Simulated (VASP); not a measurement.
# TiPd (Pm-3m) in VASP: single point with PBEsol

Aim: the single point of TiPd with PBEsol.

Program: VASP 6.6.1. These are calculated values, not measurements. Logs are shortened: lines on timing, memory, paths and dates and some standing lists are left out, and cuts for length are marked.

### 1 The cell of the first run

It takes space group Pm-3m (No. 221, cubic). Conventional cell: a = 3.180 Å, b = 3.180 Å, c = 3.180 Å, α = 90.00°, β = 90.00°, γ = 90.00°. Ti (site symmetry m-3m) has 8 Pd at 2.75 Å and 6 Ti at 3.18 Å within 3.6 Å. Within 3.6 Å of Pd (site symmetry m-3m) lie 8 Ti at 2.75 Å and 6 Pd at 3.18 Å.

### 2 Single point, PBEsol

Input file INCAR:

```
PREC     = Accurate       # precision mode
ENCUT    = 500            # plane-wave cutoff, eV
EDIFF    = 1E-6           # SCF threshold, eV
ISMEAR   = -1             # smearing method
SIGMA    = 0.1            # smearing width, eV
LREAL    = F              # projectors in reciprocal space
LASPH    = T              # aspherical terms in the spheres
NELM     = 120            # most SCF steps
ALGO     = Normal         # electronic algorithm
ISIF     = 2              # what is computed and relaxed
LWAVE    = F              # write WAVECAR
LCHARG   = T              # write CHGCAR
GGA      = PS             # functional
LELF     = T              # ELF
LVHAR    = T            
NBANDS   = 18             # bands
GGA_COMPAT= F
```

Input file KPOINTS:

```
Automatic mesh
0
Gamma
  8 8 8
```

Input file POSCAR:

```
TiPd
1.0
    3.1800000000      0.0000000000      0.0000000000
    0.0000000000      3.1800000000      0.0000000000
    0.0000000000      0.0000000000      3.1800000000
Ti Pd
1 1
Direct
    0.5000000000      0.5000000000      0.5000000000
    0.0000000000      0.0000000000      0.0000000000
```

Potentials or basis: VASP PAW PBE potentials, release 64 (Ti_sv, Pd).

Started as:

```bash
> cat potpaw_PBE.64/Ti_sv/POTCAR potpaw_PBE.64/Pd/POTCAR > POTCAR
> mpirun -np 1 vasp_std > vasp.out
```

OUTCAR:

```text
PREC = Accurate
   ENCUT = 500
   EDIFF = 1E-6
   ISMEAR = -1
   LREAL = F
   LASPH = T
   NELM = 120
   ISIF = 2
   GGA = PS

 ion  position               nearest neighbor table
   1  0.500  0.500  0.500-   2 2.75   2 2.75   2 2.75   2 2.75   2 2.75   2 2.75   2 2.75   2 2.75

   2  0.000  0.000  0.000-   1 2.75   1 2.75   1 2.75   1 2.75   1 2.75   1 2.75   1 2.75   1 2.75

  LATTYP: Found a simple cubic cell.
 ALAT       =     3.1800000000

  Lattice vectors:

 A1 = (   3.1800000000,   0.0000000000,   0.0000000000)
 A2 = (   0.0000000000,   3.1800000000,   0.0000000000)
 A3 = (   0.0000000000,   0.0000000000,   3.1800000000)

Analysis of symmetry for initial positions (statically):
=====================================================================
 Subroutine PRICEL returns:
 Original cell was already a primitive cell.

 Routine SETGRP: Setting up the symmetry group for a
 simple cubic supercell.

 Subroutine GETGRP returns: Found 48 space group operations
 (whereof 48 operations were pure point group operations)
 out of a pool of 48 trial point group operations.

The static configuration has the point symmetry O_h .

Analysis of symmetry for dynamics (positions and initial velocities):
=====================================================================
 Subroutine PRICEL returns:
 Original cell was already a primitive cell.

 Routine SETGRP: Setting up the symmetry group for a
 simple cubic supercell.

 Subroutine GETGRP returns: Found 48 space group operations
 (whereof 48 operations were pure point group operations)
 out of a pool of 48 trial point group operations.

The dynamic configuration has the point symmetry O_h .

 Subroutine INISYM returns: Found 48 space group operations
 (whereof 48 operations are pure point group operations),
 and found     1 'primitive' translations

----------------------------------------------------------------------------------------

                                     Primitive cell

  volume of cell :      32.1574

  direct lattice vectors                    reciprocal lattice vectors
     3.180000000  0.000000000  0.000000000     0.314465409  0.000000000  0.000000000
     0.000000000  3.180000000  0.000000000     0.000000000  0.314465409  0.000000000
     0.000000000  0.000000000  3.180000000     0.000000000  0.000000000  0.314465409

  length of vectors
     3.180000000  3.180000000  3.180000000     0.314465409  0.314465409  0.314465409

  position of ions in fractional coordinates (direct lattice)
     0.500000000  0.500000000  0.500000000
     0.000000000  0.000000000  0.000000000

  ion indices of the primitive-cell ions
   primitive index   ion index
                 1           1
                 2           2

----------------------------------------------------------------------------------------

 KPOINTS: Automatic mesh

Automatic generation of k-mesh.
 Grid dimensions read from file:
 generate k-points for:    8    8    8

 Generating k-lattice:

  Cartesian coordinates                     Fractional coordinates (reciprocal lattice)
     0.039308176  0.000000000  0.000000000     0.125000000  0.000000000  0.000000000
     0.000000000  0.039308176  0.000000000     0.000000000  0.125000000  0.000000000
     0.000000000  0.000000000  0.039308176     0.000000000  0.000000000  0.125000000

  Length of vectors
     0.039308176  0.039308176  0.039308176

  Shift w.r.t. Gamma in fractional coordinates (k-lattice)
     0.000000000  0.000000000  0.000000000

 Subroutine IBZKPT returns following result:
 ===========================================

 Found     35 irreducible k-points:

 Following reciprocal coordinates:
            Coordinates               Weight
  0.000000  0.000000  0.000000      1.000000
  0.125000  0.000000  0.000000      6.000000
  0.250000  0.000000  0.000000      6.000000
  0.375000  0.000000  0.000000      6.000000
  0.500000  0.000000  0.000000      3.000000
  0.125000  0.125000  0.000000     12.000000
[... 16 lines left out ...]
  0.375000  0.375000  0.125000     24.000000
  0.500000  0.375000  0.125000     24.000000
 [... further k-points ...]
   k-points           NKPTS =     35   k-points in BZ     NKDIM =     35   number of bands    NBANDS=     18
   number of dos      NEDOS =    301   number of ions     NIONS =      2
   total plane-waves  NPLWV =  13824
   dimension x,y,z NGX =    24 NGY =   24 NGZ =   24
   dimension x,y,z NGXF=    48 NGYF=   48 NGZF=   48
   ions per type =               1   1
   NGX,Y,Z   is equivalent  to a cutoff of  12.55, 12.55, 12.55 a.u.
   NGXF,Y,Z  is equivalent  to a cutoff of  25.09, 25.09, 25.09 a.u.
 SYSTEM =  unknown system
   PREC   = accura    normal or accurate (medium, high low for compatibility)
   ISTART =      0    job   : 0-new  1-cont  2-samecut
   ICHARG =      2    charge: 1-file 2-atom 10-const
   ISPIN  =      1    spin polarized calculation?
   LNONCOLLINEAR =      F non collinear calculations
   LSORBIT =      F    spin-orbit coupling
   LASPH  =      T    aspherical Exc in radial PAW
   ENCUT  =  500.0 eV  36.75 Ry    6.06 a.u.   5.80  5.80  5.80*2*pi/ulx,y,z
   NELM   =    120;   NELMIN=  2; NELMDL= -5     # of ELM steps
   EDIFF  = 0.1E-05   stopping-criterion for ELM
   LREAL  =      F    real-space projection
   EDIFFG = 0.1E-04   stopping-criterion for IOM
   NSW    =      0    number of steps for IOM
   IBRION =     -1    ionic relax: 0-MD 1-quasi-New 2-CG
   NFREE  =      0    steps in history (QN), initial steepest desc. (CG)
   ISIF   =      2    stress and relaxation
   ISYM   =      2    0-nonsym 1-usesym 2-fastsym
   POTIM  = 0.5000    time-step for ionic-motion
   TEBEG  =    0.0;   TEEND  =   0.0 temperature during run
   PSTRESS=    0.0 pullay stress
   NELECT =      22.0000    total number of electrons
   NUPDOWN=      -1.0000    fix difference up-down
   EMIN   =  10.00;   EMAX   =-10.00  energy-range for DOS
   EFERMI =   0.00;   METHOD = LEGACY
   ISMEAR =    -1;   SIGMA  =   0.10  broadening in eV -4-tet -1-fermi 0-gaus
   EFERMI_NEDOS =   21; number of points for ismear=-14 and -15
   IALGO  =     38    algorithm
   IMIX   =      4    mixing-type and parameters
     AMIX     =   0.40;   BMIX     =  1.00
     AMIX_MAG =   1.60;   BMIX_MAG =  1.00
  volume/ion in A,a.u.               =      16.08       108.50
  Fermi-wavevector in a.u.,A,eV,Ry     =   1.442520  2.725968 28.311885  2.080865
  Thomas-Fermi vector in A             =   2.561031
   LORBIT       =      0    0 simple, 1 ext, 2 COOP (PROOUT), +10 PAW based schemes
   GGA     = PS    functional components
   LHFCALC =     F    Hartree Fock is set to
   AEXX    =    0.0000 exact exchange contribution
   IVDW    =     0    specifies the selected vdW correction
   LEPSILON=     F    determine dielectric tensor
   LRPA    =     F    only Hartree local field effects (RPA)
 non-spin polarized calculation
  energy-cutoff  :      500.00
  volume of cell :       32.16
 maximum number of plane-waves:       840
 NGX is ok and might be reduce to    24
   NGX = 11   NGY = 11   NGZ = 11

 number of electron      21.9999991 magnetization

 Free energy of the ion-electron system (eV)
  ---------------------------------------------------
  ext. energy  EPLUGINS =         0.00000000
  ---------------------------------------------------
  free energy    TOTEN  =       -15.26869429 eV

  energy without entropy =      -15.15963201  energy(sigma->0) =      -15.21416315

 E-fermi :   9.4750     XC(G=0): -12.4456

 val. band max:        9.4414166190   @ k =   0.3750   0.2500   0.2500
 cond. band min:       9.4929653324   @ k =   0.2500   0.1250   0.0000
 fundamental gap:      0.0515487135
 Fermi energy:         9.4749924458

 k-point     1 :       0.0000    0.0000    0.0000
  band No.  band energies     occupation
      1     -47.8165      2.00000
      2     -24.0658      2.00000
      3     -24.0658      2.00000
      4     -24.0658      2.00000
      5       2.1675      2.00000
      6       4.4000      2.00000
[... 10 lines left out ...]
     17      17.4047      0.00000
     18      17.4047      0.00000

 k-point     2 :       0.1250    0.0000    0.0000
  band No.  band energies     occupation
      1     -47.8143      2.00000
      2     -24.0896      2.00000
      3     -24.0645      2.00000
      4     -24.0645      2.00000
      5       2.4469      2.00000
      6       4.5029      2.00000
[... 10 lines left out ...]
     17      18.1026      0.00000
     18      18.1026      0.00000

 k-point     3 :       0.2500    0.0000    0.0000
  band No.  band energies     occupation
      1     -47.8090      2.00000
      2     -24.1468      2.00000
      3     -24.0612      2.00000
      4     -24.0612      2.00000
      5       3.2188      2.00000
      6       4.7797      2.00000
[... 10 lines left out ...]
     17      19.8055      0.00000
     18      19.8055      0.00000

 k-point     4 :       0.3750    0.0000    0.0000
  band No.  band energies     occupation
      1     -47.8038      2.00000
      2     -24.2035      2.00000
      3     -24.0580      2.00000
      4     -24.0580      2.00000
      5       4.1900      2.00000
      6       5.1147      2.00000
[... 10 lines left out ...]
     17      22.0032      0.00000
     18      22.0032      0.00000

 k-point     5 :       0.5000    0.0000    0.0000
  band No.  band energies     occupation
      1     -47.8016      2.00000
      2     -24.2269      2.00000
      3     -24.0567      2.00000
      4     -24.0567      2.00000
      5       4.6511      2.00000
      6       5.2802      2.00000
[... 10 lines left out ...]
     17      23.9842      0.00000
     18      23.9842      0.00000

 k-point     6 :       0.1250    0.1250    0.0000
  band No.  band energies     occupation
      1     -47.8122      2.00000
      2     -24.0900      2.00000
      3     -24.0858      2.00000
      4     -24.0630      2.00000
      5       2.7137      2.00000
      6       4.6183      2.00000
[... 307 lines left out ...]
 k-point    21 :       0.3750    0.2500    0.1250
  band No.  band energies     occupation
      1     -47.7954      2.00000
      2     -24.1894      2.00000
      3     -24.1298      2.00000
      4     -24.0727      2.00000
      5       4.6483      2.00000
      6       5.0971      2.00000
[... 10 lines left out ...]
     17      17.8787      0.00000
     18      20.6015      0.00000

 k-point    22 :       0.5000    0.2500    0.1250
  band No.  band energies     occupation
      1     -47.7934      2.00000
      2     -24.2113      2.00000
      3     -24.1274      2.00000
      4     -24.0707      2.00000
      5       4.8288      2.00000
      6       4.9895      2.00000
[... 10 lines left out ...]
     17      19.0017      0.00000
     18      19.9050      0.00000

 k-point    23 :       0.3750    0.3750    0.1250
  band No.  band energies     occupation
      1     -47.7908      2.00000
      2     -24.1833      2.00000
      3     -24.1801      2.00000
      4     -24.0677      2.00000
      5       4.5523      2.00000
      6       4.9067      2.00000
[... 10 lines left out ...]
     17      16.8723      0.00000
     18      19.2938      0.00000

 k-point    24 :       0.5000    0.3750    0.1250
  band No.  band energies     occupation
      1     -47.7889      2.00000
      2     -24.2030      2.00000
      3     -24.1785      2.00000
      4     -24.0656      2.00000
      5       4.4722      2.00000
      6       4.8487      2.00000
[... 10 lines left out ...]
     17      17.2292      0.00000
     18      18.0906      0.00000

 [... further k-points ...]
[... 5 lines left out ...]
  --------------------------------------------------------------------------------------
  -------------------------------------------------------------------------------------
  Total       -1.3592153     -1.3592153     -1.3592153      0.0000000      0.0000000      0.0000000
  in kB      -67.7200837    -67.7200837    -67.7200837      0.0000000      0.0000000      0.0000000
  external PRESSURE =     -67.7200837 kB  Pullay stress =       0.0000000 kB

 VOLUME and BASIS-vectors are now :
 -----------------------------------------------------------------------------
  energy-cutoff  :      500.00
  volume of cell :       32.16
      direct lattice vectors                 reciprocal lattice vectors
     3.180000000  0.000000000  0.000000000     0.314465409  0.000000000  0.000000000
     0.000000000  3.180000000  0.000000000     0.000000000  0.314465409  0.000000000
     0.000000000  0.000000000  3.180000000     0.000000000  0.000000000  0.314465409

 POSITION                                       TOTAL-FORCE (eV/Angst)
 -----------------------------------------------------------------------------------
      1.59000      1.59000      1.59000         0.000000      0.000000      0.000000
      0.00000      0.00000      0.00000         0.000000      0.000000      0.000000
 -----------------------------------------------------------------------------------
    total drift:                                0.000000      0.000000     -0.000000

  FREE ENERGIE OF THE ION-ELECTRON SYSTEM (eV)
  ---------------------------------------------------
  free  energy   TOTEN  =       -15.2686942922 eV

  energy  without entropy=      -15.1596320100  energy(sigma->0) =      -15.21416315
```

Wall time 20 s (1 thread of Intel Xeon 8259CL, shared host); peak memory 0.15 GiB.

Results:

- Free energy: -15.2687 eV
- Pressure: -6.8 GPa
- Band gap on the k mesh: zero (band 11 reaches 9.95 eV, above the bottom of band 12 at 7.82 eV)

Caveat: the PAW data sets were made with another functional, which shifts forces and pressure a little.
